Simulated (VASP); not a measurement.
## Si: relaxation of cell and atoms with PBEsol+D4

Si:

```xyz
1
Lattice="-1.6269 1.6269 1.3203 1.6269 -1.6269 1.3203 1.6269 1.6269 -1.3203" Properties=species:S:1:pos:R:3 pbc="T T T"
Si    0.0000    0.0000    0.0000
```

```yaml
Program: VASP 6.6.1
Task: relaxation of cell and atoms
Functional: PBEsol
Dispersion: D4
Potentials_or_basis: VASP PAW PBE potentials, release 64 (Si)
Cutoff: 600 eV
k_mesh: 13 × 13 × 13
Occupations: fermi-dirac, width 0.05 eV
Spin: no spin polarisation
Dipole_correction: no
Further_INCAR_settings: ALGO = Normal; EDIFF = 1e-06; IBRION = 2; EDIFFG = -0.01; NSW = 60; ISIF = 3
```

- Relaxed volume: 13.77 Å³/atom
- Relaxed cell: a = 2.650 Å, b = 2.650 Å, c = 2.650 Å, α = 103.45°, β = 103.45°, γ = 122.33°
- Space group after relaxing (to 0.05 Å): I4/mmm (No. 139)
- Energy gained by relaxing: 7.6 meV/atom
- Ionic steps: 10
- Pressure after relaxing: 0.1 GPa
- Band gap on the k mesh: zero (band 2 reaches 20.32 eV, above the bottom of band 3 at 7.15 eV)
- Dispersion energy per atom: -0.268 eV

The path:
```tsv
step	energy change (eV)	largest force (eV/Å)	pressure (GPa)	volume (Å³)
1	0.0000	0.0000	-1.74	13.98
2	-0.0035	0.0000	0.62	13.67
3	-0.0036	0.0000	1.21	13.61
4	-0.0057	0.0000	1.72	13.57
5	-0.0043	0.0000	2.45	13.50
6	-0.0062	0.0000	1.92	13.55
7	-0.0076	0.0000	0.20	13.76
8	-0.0076	0.0000	0.08	13.77
9	-0.0076	0.0000	0.11	13.77
10	-0.0076	0.0000	0.06	13.77
```

Final structure:
```
CELL_PARAMETERS angstrom
-1.64144 1.64144 1.27807
1.64144 -1.64144 1.27807
1.64144 1.64144 -1.27807
ATOMIC_POSITIONS crystal
Si 0.00000 0.00000 0.00000
```

Levels at points of the mesh, in eV from the Fermi level:
```csv
k point,band 1,band 2,band 3,band 4,band 5,band 6
"(0.00, 0.00, 0.00)",-14.90,9.07,9.74,9.74,12.38,14.81
```

Wall time 53 s on 1 thread of Intel(R) Xeon(R) Platinum 8375C CPU @ 2.90GHz (Ice Lake) (shared host), peak memory 0.15 GiB.

Caveat: the PAW data sets were made with another functional, which shifts forces and pressure a little; pairwise dispersion overbinds metals, which lowers pressure and volume.
